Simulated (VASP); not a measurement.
# Au2S (Pn-3m) in VASP: notebook

The runs below take Au2S through single point, with r2SCAN.

Everything below comes from runs of VASP 6.6.1. Logs are shortened: lines on timing, memory, paths and dates and some standing lists are left out, and cuts for length are marked.

### 1 The cell of the first run

The structure is cubic, space group Pn-3m (No. 224). Conventional cell: a = 5.330 Å, b = 5.330 Å, c = 5.330 Å, α = 90.00°, β = 90.00°, γ = 90.00°. S (site symmetry -43m) has 4 Au at 2.31 Å within 3.1 Å. Within 3.1 Å of Au (site symmetry -3m) lie 2 S at 2.31 Å.

### 2 Single point, r2SCAN (volume scaled by 1.03)

File POSCAR:

```
Au2S
1.0
    5.3304543357      0.0000000000      0.0000000000
    0.0000000000      5.3304543357      0.0000000000
    0.0000000000      0.0000000000      5.3304543357
S Au
2 4
Direct
    0.0000000000      0.0000000000      0.0000000000
    0.5000000000      0.5000000000      0.5000000000
    0.2500000000      0.2500000000      0.2500000000
    0.2500000000      0.7500000000      0.7500000000
    0.7500000000      0.7500000000      0.2500000000
    0.7500000000      0.2500000000      0.7500000000
```

File INCAR.step1:

```
SYSTEM = Au2S
PREC = Accurate
ENCUT = 520
ISMEAR = 0
SIGMA = 0.02
LREAL = .FALSE.
LASPH = .TRUE.
NELM = 100
NBANDS = 37
GGA = PE
ALGO = Normal
EDIFF = 1E-4
LWAVE = .TRUE.
LCHARG = .FALSE.
```

File INCAR.step2:

```
SYSTEM = Au2S
PREC = Accurate
ENCUT = 520
EDIFF = 1E-6
ISMEAR = 0
SIGMA = 0.02
LREAL = .FALSE.
LASPH = .TRUE.
NELM = 100
ALGO = Normal
ISIF = 2
LWAVE = .FALSE.
LCHARG = .FALSE.
METAGGA = R2SCAN
LMIXTAU = .TRUE.
NBANDS = 37
ISTART = 1
```

File KPOINTS:

```
regular mesh
0
G
  6 6 6
  0 0 0
```

Potentials or basis: VASP PAW PBE potentials, release 64 (S, Au).

Started as:

```sh
$ cat potpaw_PBE.64/S/POTCAR potpaw_PBE.64/Au/POTCAR > POTCAR
$ cp INCAR.step1 INCAR
$ mpirun -np 1 vasp_std > vasp.out
$ cp INCAR.step2 INCAR
$ mpirun -np 1 vasp_std > vasp.out
```

OUTCAR:

```text
SYSTEM = Au2S
   PREC = Accurate
   ENCUT = 520
   EDIFF = 1E-6
   ISMEAR = 0
   LREAL = .FALSE.
   LASPH = .TRUE.
   NELM = 100
   ISIF = 2
   METAGGA = R2SCAN
   ISTART = 1

 ion  position               nearest neighbor table
   1  0.000  0.000  0.000-   3 2.31   4 2.31   5 2.31   6 2.31
   2  0.500  0.500  0.500-   3 2.31   4 2.31   5 2.31   6 2.31
   3  0.250  0.250  0.250-   1 2.31   2 2.31
   4  0.250  0.750  0.750-   1 2.31   2 2.31
   5  0.750  0.750  0.250-   1 2.31   2 2.31
   6  0.750  0.250  0.750-   1 2.31   2 2.31

  LATTYP: Found a simple cubic cell.
 ALAT       =     5.3304543357

  Lattice vectors:

 A1 = (   5.3304543357,   0.0000000000,   0.0000000000)
 A2 = (   0.0000000000,   5.3304543357,   0.0000000000)
 A3 = (   0.0000000000,   0.0000000000,   5.3304543357)

Analysis of symmetry for initial positions (statically):
=====================================================================
 Subroutine PRICEL returns:
 Original cell was already a primitive cell.

 Routine SETGRP: Setting up the symmetry group for a
 simple cubic supercell.

 Subroutine GETGRP returns: Found 48 space group operations
 (whereof 24 operations were pure point group operations)
 out of a pool of 48 trial point group operations.

The static configuration has the point symmetry T_d .
 The point group associated with its full space group is O_h .

Analysis of symmetry for dynamics (positions and initial velocities):
=====================================================================
 Subroutine PRICEL returns:
 Original cell was already a primitive cell.

 Routine SETGRP: Setting up the symmetry group for a
 simple cubic supercell.

 Subroutine GETGRP returns: Found 48 space group operations
 (whereof 24 operations were pure point group operations)
 out of a pool of 48 trial point group operations.

The dynamic configuration has the point symmetry T_d .
 The point group associated with its full space group is O_h .

 Subroutine INISYM returns: Found 48 space group operations
 (whereof 24 operations are pure point group operations),
 and found     1 'primitive' translations

----------------------------------------------------------------------------------------

                                     Primitive cell

  volume of cell :     151.4582

  direct lattice vectors                    reciprocal lattice vectors
     5.330454336  0.000000000  0.000000000     0.187601269  0.000000000  0.000000000
     0.000000000  5.330454336  0.000000000     0.000000000  0.187601269  0.000000000
     0.000000000  0.000000000  5.330454336     0.000000000  0.000000000  0.187601269

  length of vectors
     5.330454336  5.330454336  5.330454336     0.187601269  0.187601269  0.187601269

  position of ions in fractional coordinates (direct lattice)
     0.000000000  0.000000000  0.000000000
     0.500000000  0.500000000  0.500000000
     0.250000000  0.250000000  0.250000000
     0.250000000  0.750000000  0.750000000
     0.750000000  0.750000000  0.250000000
     0.750000000  0.250000000  0.750000000

  ion indices of the primitive-cell ions
   primitive index   ion index
                 1           1
                 2           2
                 3           3
                 4           4
                 5           5
                 6           6

----------------------------------------------------------------------------------------

 KPOINTS: regular mesh

Automatic generation of k-mesh.
 Grid dimensions read from file:
 generate k-points for:    6    6    6

 Generating k-lattice:

  Cartesian coordinates                     Fractional coordinates (reciprocal lattice)
     0.031266878  0.000000000  0.000000000     0.166666667  0.000000000  0.000000000
     0.000000000  0.031266878  0.000000000     0.000000000  0.166666667  0.000000000
     0.000000000  0.000000000  0.031266878     0.000000000  0.000000000  0.166666667

  Length of vectors
     0.031266878  0.031266878  0.031266878

  Shift w.r.t. Gamma in fractional coordinates (k-lattice)
     0.000000000  0.000000000  0.000000000

 Subroutine IBZKPT returns following result:
 ===========================================

 Found     20 irreducible k-points:

 Following reciprocal coordinates:
            Coordinates               Weight
  0.000000  0.000000  0.000000      1.000000
  0.166667  0.000000  0.000000      6.000000
  0.333333  0.000000  0.000000      6.000000
  0.500000  0.000000  0.000000      3.000000
  0.166667  0.166667  0.000000     12.000000
  0.333333  0.166667  0.000000     24.000000
[... 12 lines left out ...]
  0.500000  0.500000  0.333333      6.000000
  0.500000  0.500000  0.500000      1.000000
   k-points           NKPTS =     20   k-points in BZ     NKDIM =     20   number of bands    NBANDS=     37
   number of dos      NEDOS =    301   number of ions     NIONS =      6
   total plane-waves  NPLWV =  64000
   dimension x,y,z NGX =    40 NGY =   40 NGZ =   40
   dimension x,y,z NGXF=    80 NGYF=   80 NGZF=   80
   ions per type =               2   4
   NGX,Y,Z   is equivalent  to a cutoff of  12.48, 12.48, 12.48 a.u.
   NGXF,Y,Z  is equivalent  to a cutoff of  24.95, 24.95, 24.95 a.u.
 SYSTEM =  Au2S
   PREC   = accura    normal or accurate (medium, high low for compatibility)
   ISTART =      1    job   : 0-new  1-cont  2-samecut
   ICHARG =      0    charge: 1-file 2-atom 10-const
   ISPIN  =      1    spin polarized calculation?
   LNONCOLLINEAR =      F non collinear calculations
   LSORBIT =      F    spin-orbit coupling
   LASPH  =      T    aspherical Exc in radial PAW
   ENCUT  =  520.0 eV  38.22 Ry    6.18 a.u.   9.91  9.91  9.91*2*pi/ulx,y,z
   NELM   =    100;   NELMIN=  2; NELMDL=  0     # of ELM steps
   EDIFF  = 0.1E-05   stopping-criterion for ELM
   LREAL  =      F    real-space projection
   EDIFFG = 0.1E-04   stopping-criterion for IOM
   NSW    =      0    number of steps for IOM
   IBRION =     -1    ionic relax: 0-MD 1-quasi-New 2-CG
   NFREE  =      0    steps in history (QN), initial steepest desc. (CG)
   ISIF   =      2    stress and relaxation
   ISYM   =      2    0-nonsym 1-usesym 2-fastsym
   POTIM  = 0.5000    time-step for ionic-motion
   TEBEG  =    0.0;   TEEND  =   0.0 temperature during run
   PSTRESS=    0.0 pullay stress
   NELECT =      56.0000    total number of electrons
   NUPDOWN=      -1.0000    fix difference up-down
   EMIN   =  10.00;   EMAX   =-10.00  energy-range for DOS
   EFERMI =   0.00;   METHOD = LEGACY
   ISMEAR =     0;   SIGMA  =   0.02  broadening in eV -4-tet -1-fermi 0-gaus
   EFERMI_NEDOS =   21; number of points for ismear=-14 and -15
   IALGO  =     38    algorithm
   IMIX   =      4    mixing-type and parameters
     AMIX     =   0.40;   BMIX     =  1.00
     AMIX_MAG =   1.60;   BMIX_MAG =  1.00
  volume/ion in A,a.u.               =      25.24       170.35
  Fermi-wavevector in a.u.,A,eV,Ry     =   1.175006  2.220439 18.784723  1.380638
  Thomas-Fermi vector in A             =   2.311393
   LORBIT       =      0    0 simple, 1 ext, 2 COOP (PROOUT), +10 PAW based schemes
   METAGGA = R2SCAN    functional components
   LHFCALC =     F    Hartree Fock is set to
   AEXX    =    0.0000 exact exchange contribution
   IVDW    =     0    specifies the selected vdW correction
   LEPSILON=     F    determine dielectric tensor
   LRPA    =     F    only Hartree local field effects (RPA)
 non-spin polarized calculation
 Gauss-broadening in eV      SIGMA  =   0.02
  energy-cutoff  :      520.00
  volume of cell :      151.46
 maximum number of plane-waves:      4108
 NGX is ok and might be reduce to    40
   NGX = 19   NGY = 19   NGZ = 19

 number of electron      56.0000015 magnetization

 Free energy of the ion-electron system (eV)
  ---------------------------------------------------
  ext. energy  EPLUGINS =         0.00000000
  ---------------------------------------------------
  free energy    TOTEN  =      -219.08653452 eV

  energy without entropy =     -219.08653452  energy(sigma->0) =     -219.08653452

 E-fermi :   2.8849     XC(G=0): -10.1490

 val. band max:        2.7746887215   @ k =   0.0000   0.0000   0.0000
 cond. band min:       5.0936095175   @ k =   0.0000   0.0000   0.0000
 fundamental gap:      2.3189207960
 Fermi energy:         2.8848837275

 k-point     1 :       0.0000    0.0000    0.0000
  band No.  band energies     occupation
      1     -11.7049      2.00000
      2     -10.3972      2.00000
      3      -3.8788      2.00000
      4      -3.8788      2.00000
      5      -3.8788      2.00000
      6      -0.6854      2.00000
[... 29 lines left out ...]
     36      10.8347      0.00000
     37      10.8347      0.00000

 k-point     2 :       0.1667    0.0000    0.0000
  band No.  band energies     occupation
      1     -11.6325      2.00000
      2     -10.5064      2.00000
      3      -3.8078      2.00000
      4      -3.8078      2.00000
      5      -3.6869      2.00000
      6      -0.9901      2.00000
[... 29 lines left out ...]
     36      10.8951      0.00000
     37      10.8951      0.00000

 k-point     3 :       0.3333    0.0000    0.0000
  band No.  band energies     occupation
      1     -11.4265      2.00000
      2     -10.7834      2.00000
      3      -3.6368      2.00000
      4      -3.6368      2.00000
      5      -3.1649      2.00000
      6      -1.6217      2.00000
[... 29 lines left out ...]
     36      10.3545      0.00000
     37      10.3545      0.00000

 k-point     4 :       0.5000    0.0000    0.0000
  band No.  band energies     occupation
      1     -11.1220      2.00000
      2     -11.1220      2.00000
      3      -3.5280      2.00000
      4      -3.5280      2.00000
      5      -2.4321      2.00000
      6      -2.4321      2.00000
[... 29 lines left out ...]
     36       9.7094      0.00000
     37      10.1049      0.00000
[... 523 lines left out ...]
      1     -11.4880      2.00000
      2     -10.6396      2.00000
      3      -3.7702      2.00000
      4      -3.7536      2.00000
      5      -3.4658      2.00000
      6      -1.3415      2.00000
[... 29 lines left out ...]
     36      11.2111      0.00000
     37      11.2231      0.00000

 k-point    19 :       0.5000    0.5000    0.3333
  band No.  band energies     occupation
      1     -11.5408      2.00000
      2     -10.5552      2.00000
      3      -3.7978      2.00000
      4      -3.7978      2.00000
      5      -3.6254      2.00000
      6      -1.0708      2.00000
[... 29 lines left out ...]
     36      10.8696      0.00000
     37      11.3522      0.00000

 k-point    20 :       0.5000    0.5000    0.5000
  band No.  band energies     occupation
      1     -11.6014      2.00000
      2     -10.4548      2.00000
      3      -3.8253      2.00000
      4      -3.8253      2.00000
      5      -3.8253      2.00000
      6      -0.5833      2.00000
[... 29 lines left out ...]
     36      10.4360      0.00000
     37      11.1960      0.00000

------------------------ aborting loop because EDIFF is reached ----------------------------------------

  FORCE on cell =-STRESS in cart. coord.  units (eV):
  Direction    XX          YY          ZZ          XY          YZ          ZX
  --------------------------------------------------------------------------------------
  -------------------------------------------------------------------------------------
  Total       -2.1593391     -2.1593391     -2.1593391      0.0000000      0.0000000      0.0000000
  in kB      -22.8422428    -22.8422428    -22.8422428      0.0000000      0.0000000      0.0000000
  external PRESSURE =     -22.8422428 kB  Pullay stress =       0.0000000 kB

 VOLUME and BASIS-vectors are now :
 -----------------------------------------------------------------------------
  energy-cutoff  :      520.00
  volume of cell :      151.46
      direct lattice vectors                 reciprocal lattice vectors
     5.330454336  0.000000000  0.000000000     0.187601269  0.000000000  0.000000000
     0.000000000  5.330454336  0.000000000     0.000000000  0.187601269  0.000000000
     0.000000000  0.000000000  5.330454336     0.000000000  0.000000000  0.187601269

 POSITION                                       TOTAL-FORCE (eV/Angst)
 -----------------------------------------------------------------------------------
      0.00000      0.00000      0.00000         0.000000      0.000000      0.000000
      2.66523      2.66523      2.66523         0.000000      0.000000      0.000000
      1.33261      1.33261      1.33261        -0.000000      0.000000      0.000000
      1.33261      3.99784      3.99784         0.000000      0.000000     -0.000000
      3.99784      3.99784      1.33261         0.000000     -0.000000     -0.000000
      3.99784      1.33261      3.99784        -0.000000     -0.000000      0.000000
 -----------------------------------------------------------------------------------
    total drift:                                0.000000     -0.000000     -0.000000

  FREE ENERGIE OF THE ION-ELECTRON SYSTEM (eV)
  ---------------------------------------------------
  free  energy   TOTEN  =      -219.0865345174 eV

  energy  without entropy=     -219.0865345174  energy(sigma->0) =     -219.08653452
```

Run time: 5.2 min. Hardware: 1 thread of Oxide Virtual Turin-like, shared host; peak memory 0.26 GiB.

Results:

```
Free energy            : -219.0865 eV
Pressure               : -2.3 GPa
Band gap on the k mesh : 2.32 eV, direct
```

Caveat: the PAW data sets were made with another functional, which shifts forces and pressure a little; spin-orbit coupling is left out, which moves the levels of the heavy elements. A k mesh can miss the band edges.

### 3 Single point, r2SCAN (volume scaled by 1.06)

Edit POSCAR of step 2 so:

```diff
@@ -2,5 +2,5 @@
 1.0
-    5.3304543357      0.0000000000      0.0000000000
-    0.0000000000      5.3304543357      0.0000000000
-    0.0000000000      0.0000000000      5.3304543357
+    5.3817118487      0.0000000000      0.0000000000
+    0.0000000000      5.3817118487      0.0000000000
+    0.0000000000      0.0000000000      5.3817118487
 S Au
```

File INCAR.step1:

```
ALGO = Normal
EDIFF = 1E-4
ENCUT = 520
GGA = PE
ISMEAR = 0
LASPH = T
LCHARG = F
LREAL = F
LWAVE = T
NBANDS = 37
NELM = 100
PREC = Accurate
SIGMA = 0.02
```

File INCAR.step2:

```
ALGO = Normal
EDIFF = 1E-6
ENCUT = 520
ISIF = 2
ISMEAR = 0
ISTART = 1
LASPH = T
LCHARG = F
LMIXTAU = T
LREAL = F
LWAVE = F
METAGGA = R2SCAN
NBANDS = 37
NELM = 100
PREC = Accurate
SIGMA = 0.02
```

File KPOINTS:

```
k-points
0
Gamma
  6 6 6
```

Potentials or basis: VASP PAW PBE potentials, release 64 (S, Au).

Started as:

```sh
$ cat potpaw_PBE.64/S/POTCAR potpaw_PBE.64/Au/POTCAR > POTCAR
$ cp INCAR.step1 INCAR
$ mpirun -np 1 vasp_std > vasp.out
$ cp INCAR.step2 INCAR
$ mpirun -np 1 vasp_std > vasp.out
```

It took 5.8 min on 1 thread of Oxide Virtual Turin-like, shared host; peak memory 0.27 GiB.

It converged, with:

```yaml
Free_energy: -219.0000 eV
Pressure: -4.1 GPa
Band_gap_on_the_k_mesh: 2.16 eV, direct
```

Levels at points of the mesh, in eV from the valence-band top:
| k point | band 24 | band 25 | band 26 | band 27 | band 28 | band 29 | band 30 | band 31 | band 32 | band 33 |
| --- | --- | --- | --- | --- | --- | --- | --- | --- | --- | --- |
| (0.00, 0.00, 0.00) | -1.57 | -1.57 | 0.00 | 0.00 | 0.00 | 2.16 | 2.69 | 2.69 | 6.45 | 6.45 |
| (0.50, 0.00, 0.00) | -1.72 | -0.64 | -0.64 | -0.36 | -0.36 | 4.27 | 4.27 | 4.85 | 4.85 | 4.91 |
| (0.50, 0.50, 0.00) | -1.48 | -0.64 | -0.64 | -0.52 | -0.52 | 2.83 | 2.83 | 4.37 | 4.37 | 6.25 |
| (0.50, 0.50, 0.50) | -1.62 | -0.95 | -0.63 | -0.63 | -0.63 | 4.04 | 4.04 | 4.04 | 5.01 | 5.69 |

Caveat: the PAW data sets were made with another functional, which shifts forces and pressure a little; spin-orbit coupling is left out, which moves the levels of the heavy elements. A k mesh can miss the band edges.
